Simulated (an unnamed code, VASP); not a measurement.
## One calculation of PtW3, two programs

```
W Pt
1.0
     0.00000    3.16308    3.16308
     3.16308    0.00000    3.16308
     3.16308    3.16308    0.00000
W Pt
3 1
Direct
  0.25000 0.25000 0.25000
  0.75000 0.75000 0.75000
  0.50000 0.50000 0.50000
  0.00000 0.00000 0.00000
```

Alike in both runs: task single point; functional PBEsol; k mesh 12 × 12 × 12; occupations gaussian, width 0.1 eV; no spin polarisation.

|  | VASP | unnamed code |
| --- | --- | --- |
| version | VASP 6.6.1 | unnamed code |
| potentials or method | VASP PAW PBE potentials, release 64 (W_sv, Pt) | scalar-relativistic, plane waves, PAW |
| plane-wave cutoff (eV) | 520 | 420 |
| valence electrons in the cell | 52 | 60 |

|  | VASP | unnamed code | unnamed code less VASP |
| --- | --- | --- | --- |
| gap on the k mesh at the Fermi level (eV) | none | none | - |
| pressure (GPa) | -2.7 | -3.1 | -0.41 |

A gap of «none» marks a metal or a gap that the smearing closes. The two sets of potentials don't hold the same shells in valence.

Caveats: the PAW data sets were made with another functional, which shifts forces and pressure a little (VASP). The runs have no spin-orbit coupling, so splittings on Pt, W are missing.

Time and hardware:

- unnamed code: 17 s of wall time on 1 thread (processor not recorded), started by `dft run input.yaml --threads 1 --pin off --max-ram 1331MiB --backend cpu --events-out ev --progress --plain --runs-dir out`.

Each run was timed once on a shared host, so it is rough. A time includes anything else that the run computed. The unnamed code was a development build. These times show the scale of the cost.
